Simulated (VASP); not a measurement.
# Moments of K2MnS2 against U, part 2 of 2

How do the moments of K2MnS2 change with U? The starting structure is a measured crystal structure from the Crystallography Open Database. The reference starts from antiferromagnetic moments, in one pattern that fits into this cell.

VASP 6.6.1.

Results so far: PBEsol 4.00 μB on Mn; PBEsol+U (Mn d 1 eV) 4.14 μB on Mn.

**4. Run with PBEsol+U (Mn d 2 eV)**

Level of this step: PBEsol, DFT+U (Mn d 2 eV), spin-polarised from an antiferromagnetic start; plane waves and PAW (Mn_pv, K_sv, S) (VASP).

Against step 2 the input has LDAU = .TRUE., LDAUTYPE = 2, LDAUL = 2 -1 -1, LDAUU = 2 0 0, LDAUJ = 0 0 0, LDAUPRINT = 1 and LASPH = .TRUE..

INCAR reads:

```
SYSTEM = K2MnS2
PREC = Accurate
ENCUT = 400
EDIFF = 1E-06
NELM = 150
ISMEAR = 1
SIGMA = 0.15
LREAL = .FALSE.
ALGO = Normal
GGA = PS
NBANDS = 58
ISPIN = 2
MAGMOM = 4 -4 0 0 0 0 0 0 0 0
LDAU = .TRUE.
LDAUTYPE = 2
LDAUL = 2 -1 -1
LDAUU = 2 0 0
LDAUJ = 0 0 0
LDAUPRINT = 1
LASPH = .TRUE.
LMAXMIX = 4
LORBIT = 11
LWAVE = .FALSE.
LCHARG = .FALSE.
KPAR = 8
```

POSCAR reads:

```
K2MnS2
1.0
   -3.4660000000      6.3180000000      3.0895000000
    3.4660000000     -6.3180000000      3.0895000000
    3.4660000000      6.3180000000     -3.0895000000
Mn K S
2 4 4
Direct
    0.7500000000      0.7500000000      0.0000000000
    0.2500000000      0.2500000000      0.0000000000
    0.6478000000      0.1550000000      0.8028000000
    0.3522000000      0.8450000000      0.1972000000
    0.8522000000      0.6550000000      0.5072000000
    0.1478000000      0.3450000000      0.4928000000
    0.3965000000      0.3047000000      0.7012000000
    0.6035000000      0.6953000000      0.2988000000
    0.1035000000      0.8047000000      0.9082000000
    0.8965000000      0.1953000000      0.0918000000
```

KPOINTS reads:

```
Automatic mesh
0
Gamma
6 6 6
0 0 0
```

Potentials, in the order of the species: Mn_pv, K_sv and S (PBE family, release 64).

Run with:

```
> mpirun -np 8 vasp_std
```

The program printed:

```text
[... set-up lines as in an earlier step ...]
 entering main loop
       N       E                     dE             d eps       ncg     rms          rms(c)
DAV:   1     0.666001244289E+03    0.66600E+03   -0.37227E+04 11920   0.115E+03
DAV:   2     0.927538454186E+01   -0.65673E+03   -0.63115E+03 11918   0.349E+02
DAV:   3    -0.505445275559E+02   -0.59820E+02   -0.59390E+02 15872   0.994E+01
DAV:   4    -0.524858529960E+02   -0.19413E+01   -0.19321E+01 14064   0.168E+01
[...]
DAV:  16    -0.496811182029E+02   -0.14093E-05   -0.33648E-06 10728   0.718E-03    0.709E-03
DAV:  17    -0.496811197003E+02   -0.14974E-05   -0.26946E-06  9392   0.635E-03    0.424E-03
DAV:  18    -0.496811199254E+02   -0.22507E-06   -0.19661E-07  8208   0.221E-03
   1 F= -.49681120E+02 E0= -.49686370E+02  d E =0.157513E-01  mag=     0.0000
```

Elapsed: 5 min, on 8 MPI ranks of AMD EPYC 7R43, shared host; peak memory 7.5 GiB.

From OUTCAR (step 4):

```text
  Total       -1.8670063     -2.0549412     -2.9458077      0.0000000      0.0000000      0.0000000
  in kB      -11.0535046    -12.1661624    -17.4404869      0.0000000      0.0000000      0.0000000
  external PRESSURE =     -13.5533846 kB  Pullay stress =       0.0000000 kB

 POSITION                                       TOTAL-FORCE (eV/Angst)
 -----------------------------------------------------------------------------------
      0.00000      0.00000      4.63425        -0.000000      0.000000      0.000000
      0.00000      0.00000      1.54475        -0.000000      0.000000      0.000000
      1.07446      8.18560      0.00000         0.038101     -0.038499      0.000000
      2.39154     -1.86760      3.08950        -0.038101      0.038499      0.000000
      1.07446      4.45040      3.08950         0.038101      0.038499      0.000000
      2.39154      1.86760     -0.00000        -0.038101     -0.038499      0.000000
      2.11218      5.01017     -0.00000         0.132299      0.167162     -0.000000
      1.35382      1.30783      3.08950        -0.132299     -0.167162     -0.000000
      5.57818      1.30783     -0.00000         0.132299     -0.167162     -0.000000
     -2.11218      5.01017      3.08950        -0.132299      0.167162      0.000000
 -----------------------------------------------------------------------------------
    total drift:                                0.000000     -0.000000      0.000000

  FREE ENERGIE OF THE ION-ELECTRON SYSTEM (eV)
  ---------------------------------------------------
  free  energy   TOTEN  =       -49.6811199254 eV

  energy  without entropy=      -49.6968712064  energy(sigma->0) =      -49.68637035

 magnetization (x)
# of ion       s       p       d       tot
------------------------------------------
    1        0.032   0.052   4.166   4.250
    2       -0.032  -0.052  -4.166  -4.250
    3        0.000   0.000   0.000   0.000
    4        0.000   0.000   0.000   0.000
    5        0.000   0.000   0.000   0.000
    6        0.000   0.000   0.000   0.000
    7        0.000   0.000   0.000   0.000
    8        0.000   0.000   0.000   0.000
    9        0.000   0.000   0.000   0.000
   10        0.000   0.000   0.000   0.000
--------------------------------------------------
tot          0.000   0.000   0.000   0.000

[... 2 parts as in an earlier step ...]

[... 1 further part left out ...]
[key lines of the parts left out:]
E-fermi :   1.3815
```

PBEsol+U (Mn d 2 eV): the moments inside the Mn spheres have a mean size of 4.25 μB, and the cell carries 0.00 μB, with a gap of 2.35 eV on the mesh.

**5. Run with PBEsol+U (Mn d 4 eV)**

Against step 2 the input has LDAU = .TRUE., LDAUTYPE = 2, LDAUL = 2 -1 -1, LDAUU = 4 0 0, LDAUJ = 0 0 0, LDAUPRINT = 1 and LASPH = .TRUE..

Edit INCAR of step 4 so:

```diff
@@ -16,3 +16,3 @@
 LDAUL = 2 -1 -1
-LDAUU = 2 0 0
+LDAUU = 4 0 0
 LDAUJ = 0 0 0
```

POSCAR is that of step 4.

KPOINTS is that of step 4.

Run with:

```
> mpirun -np 8 vasp_std
```

The program printed:

```text
[... set-up lines as in an earlier step ...]
 entering main loop
       N       E                     dE             d eps       ncg     rms          rms(c)
DAV:   1     0.669617856658E+03    0.66962E+03   -0.37239E+04 11920   0.115E+03
DAV:   2     0.118942676534E+02   -0.65772E+03   -0.63294E+03 11940   0.349E+02
DAV:   3    -0.475288437641E+02   -0.59423E+02   -0.59016E+02 15872   0.994E+01
DAV:   4    -0.494366789022E+02   -0.19078E+01   -0.18991E+01 14136   0.168E+01
[...]
DAV:  15    -0.483217994093E+02   -0.52259E-04   -0.32292E-05 13080   0.323E-02    0.179E-02
DAV:  16    -0.483218012070E+02   -0.17976E-05   -0.51493E-06 10816   0.880E-03    0.120E-02
DAV:  17    -0.483218020057E+02   -0.79871E-06   -0.23568E-06  9432   0.578E-03
   1 F= -.48321802E+02 E0= -.48326756E+02  d E =0.148630E-01  mag=     0.0000
```

The job ended after 5.1 min (8 MPI ranks; peak memory 7.6 GiB).

OUTCAR, selected parts (step 5):

```text
  Total       -0.5386786     -0.8468483     -0.6030975     -0.0000000      0.0000000      0.0000000
  in kB       -3.1892161     -5.0137174     -3.5706042     -0.0000000      0.0000000      0.0000000
  external PRESSURE =      -3.9245126 kB  Pullay stress =       0.0000000 kB

 POSITION                                       TOTAL-FORCE (eV/Angst)
 -----------------------------------------------------------------------------------
      0.00000      0.00000      4.63425         0.000000     -0.000000     -0.000000
      0.00000      0.00000      1.54475         0.000000     -0.000000     -0.000000
      1.07446      8.18560      0.00000         0.017201     -0.021664     -0.000000
      2.39154     -1.86760      3.08950        -0.017201      0.021664      0.000000
      1.07446      4.45040      3.08950         0.017201      0.021664     -0.000000
      2.39154      1.86760     -0.00000        -0.017201     -0.021664      0.000000
      2.11218      5.01017     -0.00000        -0.091121     -0.051473     -0.000000
      1.35382      1.30783      3.08950         0.091121      0.051473      0.000000
      5.57818      1.30783     -0.00000        -0.091121      0.051473      0.000000
     -2.11218      5.01017      3.08950         0.091121     -0.051473     -0.000000
 -----------------------------------------------------------------------------------
    total drift:                                0.000000     -0.000000      0.000000

  FREE ENERGIE OF THE ION-ELECTRON SYSTEM (eV)
  ---------------------------------------------------
  free  energy   TOTEN  =       -48.3218020057 eV

  energy  without entropy=      -48.3366650356  energy(sigma->0) =      -48.32675635

 magnetization (x)
# of ion       s       p       d       tot
------------------------------------------
    1        0.034   0.052   4.330   4.416
    2       -0.034  -0.052  -4.330  -4.416
    3        0.000   0.000   0.000   0.000
    4        0.000   0.000   0.000   0.000
    5        0.000   0.000   0.000   0.000
    6        0.000   0.000   0.000   0.000
    7        0.000   0.000   0.000   0.000
    8        0.000   0.000   0.000   0.000
    9        0.000   0.000   0.000   0.000
   10        0.000   0.000   0.000   0.000
--------------------------------------------------
tot          0.000   0.000   0.000   0.000

[... 2 parts as in an earlier step ...]

[... 1 further part left out ...]
[key lines of the parts left out:]
E-fermi :   1.2015
```

PBEsol+U (Mn d 4 eV): the moments inside the Mn spheres have a mean size of 4.42 μB, and the cell carries 0.00 μB, with a gap of 2.55 eV on the mesh.

**6. All runs side by side**

| run | mean size of the moment on Mn (μB) | cell (μB) | gap on the mesh (eV) | core minutes |
| --- | --- | --- | --- | --- |
| PBEsol | 4.0 | 0.0 | 2.02 | 44.9 |
| PBEsol+U (Mn d 1 eV) | 4.14 | 0.0 | 2.21 | 43.2 |
| PBEsol+U (Mn d 2 eV) | 4.25 | 0.0 | 2.35 | 40.3 |
| PBEsol+U (Mn d 4 eV) | 4.42 | 0.0 | 2.55 | 41.1 |

Core minutes are wall time times ranks of the run shown, on a shared host.

**7. What came out**

```json
{
 "mean size of the moment on Mn, PBEsol": "4.00 μB",
 "mean size of the moment on Mn, PBEsol+U (Mn d 1 eV)": "4.14 μB",
 "mean size of the moment on Mn, PBEsol+U (Mn d 2 eV)": "4.25 μB",
 "mean size of the moment on Mn, PBEsol+U (Mn d 4 eV)": "4.42 μB"
}
```

In words: In order of rising U the Mn moment is 4.00, 4.14, 4.25, 4.42 μB and the gap on the mesh 2.019 eV, 2.205 eV, 2.348 eV, 2.546 eV. DFT+U can end in one of several states, and no search among them was made. LASPH is on in some of these runs and off in others, which adds a little to the differences. Orbital moments aren't included. Experiment finds antiferromagnetic order in this phase at low temperature (arxiv:1905.03318), which need not be an order tried here. Moments are counted inside the PAW spheres, so the part between the atoms is missing from them. The magnetic order was set by hand and not searched for; longer or canted orders weren't tried. Further runs on this material are not shown.

[Lines on the potential files, build, host, timing and source positions are cut from VASP's logs without a mark.]

[Logs are printed without paths, hosts, clocks, repeated set-up lines and the standing remarks that a program may print on its own settings, such as how far it seeks lower states.]

[Hosts, paths, dates, database ids (printed as entryN), source tags and the programs' standing remarks are cut or masked in the printed files.]
